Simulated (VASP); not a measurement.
# ScCo3B2 (P6/mmm) in VASP: single point with PBEsol

Aim: the single point of ScCo3B2 with PBEsol.

All numbers are computed with VASP 6.6.1; they aren't measurements. Logs are shortened: lines on timing, memory, paths and dates and some standing lists are left out, and cuts for length are marked.

### Step 1. The cell of the first run

Symmetry: P6/mmm, No. 191, hexagonal system. The conventional cell has a = 4.843 Å, b = 4.843 Å, c = 2.932 Å, α = 90.00°, β = 90.00°, γ = 120.00°. Sc (site symmetry 6/mmm) has 6 B at 2.80 Å and 12 Co at 2.83 Å and 2 Sc at 2.93 Å within 3.7 Å. Within 2.7 Å of Co (site symmetry mmm) lie 4 B at 2.03 Å and 4 Co at 2.42 Å. Within 2.8 Å of B (site symmetry -6m2) lie 6 Co at 2.03 Å and 3 B at 2.80 Å and 3 Sc at 2.80 Å.

### Step 2. Single point, PBEsol

POSCAR

```
ScCo3B2
1.0
    4.8425102332      0.0000000000      0.0000000000
   -2.4212551166      4.1937368800      0.0000000000
    0.0000000000      0.0000000000      2.9315488015
Sc Co B
1 3 2
Direct
    0.0000000000      0.0000000000      0.0000000000
    0.5000000000      0.0000000000      0.5000000000
    0.5000000000      0.5000000000      0.5000000000
    0.0000000000      0.5000000000      0.5000000000
    0.3333333333      0.6666666667      0.0000000000
    0.6666666667      0.3333333333      0.0000000000
```

INCAR.step1

```
SYSTEM = ScCo3B2
  ALGO = Fast
  EDIFF = 1E-6
  ENCUT = 520
  GGA = PS
  ISIF = 2
  ISMEAR = 0
  LASPH = .True.
  LCHARG = .True.
  LMAXMIX = 4
  LREAL = .False.
  LWAVE = .False.
  NBANDS = 31
  NELM = 100
  PREC = Accurate
  SIGMA = 0.1
```

KPOINTS.step1

```
k-points
0
Gamma
  12 12 12
  0 0 0
```

INCAR.step2

```
SYSTEM = ScCo3B2
  ALGO = Fast
  EDIFF = 1E-6
  ENCUT = 520
  GGA = PS
  ICHARG = 11
  ISIF = 2
  ISMEAR = -5
  LASPH = .True.
  LCHARG = .False.
  LMAXMIX = 4
  LORBIT = 11
  LREAL = .False.
  LWAVE = .False.
  NEDOS = 1001
  NELM = 100
  PREC = Accurate
  SIGMA = 0.1
```

KPOINTS.step2

```
k-points
0
Gamma
  18 18 18
  0 0 0
```

Potentials or basis: VASP PAW PBE potentials, release 64 (Sc_sv, Co, B).

Launch:

```bash
$ cat potpaw_PBE.64/Sc_sv/POTCAR potpaw_PBE.64/Co/POTCAR potpaw_PBE.64/B/POTCAR > POTCAR
$ cp INCAR.step1 INCAR
$ cp KPOINTS.step1 KPOINTS
$ mpirun -np 1 vasp_std > vasp.out
$ cp INCAR.step2 INCAR
$ cp KPOINTS.step2 KPOINTS
$ mpirun -np 1 vasp_std > vasp.out
```

OUTCAR:

```text
SYSTEM = ScCo3B2
   EDIFF = 1E-6
   ENCUT = 520
   GGA = PS
   ICHARG = 11
   ISIF = 2
   ISMEAR = -5
   LASPH = .True.
   LORBIT = 11
   LREAL = .False.
   NELM = 100
   PREC = Accurate

 ion  position               nearest neighbor table
   1  0.000  0.000  0.000-   5 2.80   6 2.80   5 2.80   6 2.80   6 2.80   5 2.80   3 2.83   4 2.83
                             4 2.83   3 2.83   4 2.83   4 2.83   3 2.83   3 2.83   2 2.83   2 2.83
   2  0.500  0.000  0.500-   5 2.03   6 2.03   5 2.03   6 2.03   3 2.42   4 2.42   3 2.42   4 2.42
                             1 2.83   1 2.83   1 2.83   1 2.83
   3  0.500  0.500  0.500-   5 2.03   6 2.03   5 2.03   6 2.03   2 2.42   2 2.42   4 2.42   4 2.42
                             1 2.83   1 2.83   1 2.83   1 2.83
   4  0.000  0.500  0.500-   5 2.03   6 2.03   5 2.03   6 2.03   2 2.42   2 2.42   3 2.42   3 2.42
                             1 2.83   1 2.83   1 2.83   1 2.83
   5  0.333  0.667  0.000-   2 2.03   2 2.03   4 2.03   4 2.03   3 2.03   3 2.03   1 2.80   1 2.80
                             1 2.80
   6  0.667  0.333  0.000-   2 2.03   2 2.03   4 2.03   4 2.03   3 2.03   3 2.03   1 2.80   1 2.80
                             1 2.80

  LATTYP: Found a hexagonal cell.
 ALAT       =     4.8425102332
 C/A-ratio  =     0.6053779260

  Lattice vectors:

 A1 = (   4.8425102332,   0.0000000000,   0.0000000000)
 A2 = (  -2.4212551166,   4.1937368800,   0.0000000000)
 A3 = (   0.0000000000,   0.0000000000,   2.9315488015)

Analysis of symmetry for initial positions (statically):
=====================================================================
 Subroutine PRICEL returns:
 Original cell was already a primitive cell.

 Routine SETGRP: Setting up the symmetry group for a
 hexagonal supercell.

 Subroutine GETGRP returns: Found 24 space group operations
 (whereof 24 operations were pure point group operations)
 out of a pool of 24 trial point group operations.

The static configuration has the point symmetry D_6h.

Analysis of symmetry for dynamics (positions and initial velocities):
=====================================================================
 Subroutine PRICEL returns:
 Original cell was already a primitive cell.

 Routine SETGRP: Setting up the symmetry group for a
 hexagonal supercell.

 Subroutine GETGRP returns: Found 24 space group operations
 (whereof 24 operations were pure point group operations)
 out of a pool of 24 trial point group operations.

The dynamic configuration has the point symmetry D_6h.

 Subroutine INISYM returns: Found 24 space group operations
 (whereof 24 operations are pure point group operations),
 and found     1 'primitive' translations
[... 116 lines left out ...]
   NELECT =      44.0000    total number of electrons
   NUPDOWN=      -1.0000    fix difference up-down
   EMIN   =  10.00;   EMAX   =-10.00  energy-range for DOS
   EFERMI =   0.00;   METHOD = LEGACY
   ISMEAR =    -5;   SIGMA  =   0.10  broadening in eV -4-tet -1-fermi 0-gaus
   EFERMI_NEDOS =   21; number of points for ismear=-14 and -15
   IALGO  =     68    algorithm
   IMIX   =      4    mixing-type and parameters
     AMIX     =   0.40;   BMIX     =  1.00
     AMIX_MAG =   1.60;   BMIX_MAG =  1.00
  volume/ion in A,a.u.               =       9.92        66.96
  Fermi-wavevector in a.u.,A,eV,Ry     =   1.480140  2.797059 29.807837  2.190814
  Thomas-Fermi vector in A             =   2.594211
   LORBIT       =     11    0 simple, 1 ext, 2 COOP (PROOUT), +10 PAW based schemes
   GGA     = PS    functional components
   LHFCALC =     F    Hartree Fock is set to
   AEXX    =    0.0000 exact exchange contribution
   IVDW    =     0    specifies the selected vdW correction
   LEPSILON=     F    determine dielectric tensor
   LRPA    =     F    only Hartree local field effects (RPA)
 non-spin polarized calculation
 RMM-DIIS sequential band-by-band and
 Fermi weights with tetrahedron method with Bloechl corrections
  energy-cutoff  :      520.00
  volume of cell :       59.53
 maximum number of plane-waves:      1635
 NGX is ok and might be reduce to    36

 number of electron      43.9999986 magnetization

 Free energy of the ion-electron system (eV)
  ---------------------------------------------------
  ext. energy  EPLUGINS =         0.00000000
  ---------------------------------------------------
  free energy    TOTEN  =       -47.55296483 eV

  energy without entropy =      -47.55296483  energy(sigma->0) =      -47.55296483

 E-fermi :   8.8109     XC(G=0): -13.0642

 val. band max:        8.8198174408   @ k =   0.1667   0.1667   0.3333
 cond. band min:       8.7641584601   @ k =   0.2778   0.1111   0.5000
 fundamental gap:     -0.0556589807
 Fermi energy:         8.8109002558

 k-point     1 :       0.0000    0.0000    0.0000
  band No.  band energies     occupation
      1     -39.9161      2.00000
      2     -18.6422      2.00000
      3     -18.6422      2.00000
      4     -18.4259      2.00000
      5      -2.4585      2.00000
      6       2.9772      2.00000
[... 685 lines left out ...]
     25      10.3110      0.00000
     26      11.8411      0.00000

 [... further k-points ...]
[... 5 lines left out ...]
  --------------------------------------------------------------------------------------
  -------------------------------------------------------------------------------------
  Total        0.0504877      0.0504877      0.3607073      0.0000000      0.0000000      0.0000000
  in kB        1.3587104      1.3587104      9.7072588      0.0000000      0.0000000      0.0000000
  external PRESSURE =       4.1415598 kB  Pullay stress =       0.0000000 kB

 VOLUME and BASIS-vectors are now :
 -----------------------------------------------------------------------------
  energy-cutoff  :      520.00
  volume of cell :       59.53
      direct lattice vectors                 reciprocal lattice vectors
     4.842510233  0.000000000  0.000000000     0.206504468  0.119225410  0.000000000
    -2.421255117  4.193736880  0.000000000     0.000000000  0.238450821  0.000000000
     0.000000000  0.000000000  2.931548801     0.000000000  0.000000000  0.341116614

 POSITION                                       TOTAL-FORCE (eV/Angst)
 -----------------------------------------------------------------------------------
      0.00000      0.00000      0.00000        -0.000000      0.000000      0.000000
      2.42126      0.00000      1.46577        -0.000000      0.000000      0.000000
      1.21063      2.09687      1.46577        -0.000000      0.000000      0.000000
     -1.21063      2.09687      1.46577        -0.000000      0.000000      0.000000
     -0.00000      2.79582      0.00000         0.000000      0.000000      0.000000
      2.42126      1.39791      0.00000        -0.000000      0.000000      0.000000
 -----------------------------------------------------------------------------------
    total drift:                                0.000000      0.000000      0.000000

  FREE ENERGIE OF THE ION-ELECTRON SYSTEM (eV)
  ---------------------------------------------------
  free  energy   TOTEN  =       -47.5529648292 eV

  energy  without entropy=      -47.5529648292  energy(sigma->0) =      -47.55296483

 total charge

# of ion       s       p       d       tot
------------------------------------------
    1        2.228   6.193   1.090   9.510
    2        0.529   0.700   7.487   8.716
    3        0.529   0.700   7.487   8.716
    4        0.529   0.700   7.487   8.716
    5        0.726   1.129   0.000   1.854
    6        0.726   1.129   0.000   1.854
--------------------------------------------------
tot          5.267  10.550  23.551  39.368
```

OUTCAR.step1:

```text
SYSTEM = ScCo3B2
   EDIFF = 1E-6
   ENCUT = 520
   GGA = PS
   ISIF = 2
   ISMEAR = 0
   LASPH = .True.
   LREAL = .False.
[... 1060 lines left out ...]
     -1.21063      2.09687      1.46577        -0.000000      0.000000      0.000000
     -0.00000      2.79582      0.00000         0.000000     -0.000000      0.000000
      2.42126      1.39791      0.00000        -0.000000      0.000000      0.000000
 -----------------------------------------------------------------------------------
    total drift:                                0.000000      0.000000      0.000000

  FREE ENERGIE OF THE ION-ELECTRON SYSTEM (eV)
  ---------------------------------------------------
  free  energy   TOTEN  =       -47.5618596560 eV

  energy  without entropy=      -47.5495591746  energy(sigma->0) =      -47.55570942
```

Run time: 16 min. Hardware: 1 thread of Oxide Virtual Turin-like, shared host; peak memory 0.6 GiB.

What came out:

| Item | Value |
| --- | --- |
| Valence electrons inside the program's atomic spheres | Sc 9.51; Co 8.72; B 1.85 |

Levels at points of the mesh, in eV from the Fermi level:
| k point | band 20 | band 21 | band 22 | band 23 | band 24 | band 25 |
| --- | --- | --- | --- | --- | --- | --- |
| (0.00, 0.00, 0.00) | -0.62 | -0.62 | -0.31 | 0.64 | 1.21 | 1.74 |
| (0.50, 0.00, 0.00) | -1.16 | -0.59 | -0.44 | 0.78 | 1.42 | 1.48 |
| (0.00, 0.00, 0.50) | -0.49 | -0.49 | -0.38 | -0.38 | -0.19 | -0.19 |
| (0.50, 0.00, 0.50) | -0.61 | -0.60 | -0.31 | -0.19 | 0.16 | 1.47 |

Caveat: the PAW data sets were made with another functional, which shifts forces and pressure a little; the run has no spin polarisation.
